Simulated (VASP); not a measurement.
Wanted: the native input for a VASP 6.6.1 run.

| Property | Result |
| --- | --- |
| Task | single point |
| Functional | PBE |
| Potentials or basis | VASP PAW PBE potentials, release 64 (Cd, Sc_sv) |
| Cutoff | 520 eV |
| k mesh | 5 × 5 × 5 |
| Occupations | fermi-dirac, width 0.05 eV |
| Spin | no spin polarisation |
| Dipole correction | no |
| Further INCAR settings | ALGO = Normal; EDIFF = 1e-06; NBANDS = 18 |

The structure of ScCd lies in POSCAR:

```
ScCd
1.0
    3.5262555900      0.0000000000      0.0000000000
    0.0000000000      3.5262555900      0.0000000000
    0.0000000000      0.0000000000      3.5262555900
Cd Sc
1 1
Direct
    0.0433310000     -0.0151630000      0.0247740000
    0.5095820000      0.4805760000      0.5057760000
```

The cell comes from a database or a generator and needn't be the stable form of this composition.

The input as run:

INCAR

```
PREC = Accurate
ENCUT = 520
EDIFF = 1E-6
ISMEAR = -1
SIGMA = 0.05
LREAL = F
LASPH = T
NELM = 100
ALGO = Normal
ISIF = 2
LWAVE = F
LCHARG = F
GGA = PE
NBANDS = 18
```

KPOINTS

```
Automatic mesh
0
Gamma
  5 5 5
```

Potentials or basis: VASP PAW PBE potentials, release 64 (Cd, Sc_sv).

The run is started by

```sh
$ cat potpaw_PBE.64/Cd/POTCAR potpaw_PBE.64/Sc_sv/POTCAR > POTCAR
$ mpirun -np 1 vasp_std > vasp.out
```

It gave:

The pressure is 1.5 GPa and the largest force is 0.465 eV/Å. The band gap on the k mesh is none (metal or under the smearing width).

It took 25 s on 1 thread of Intel(R) Xeon(R) Platinum 8488C (Sapphire Rapids), on a shared host, peak memory 0.19 GiB.
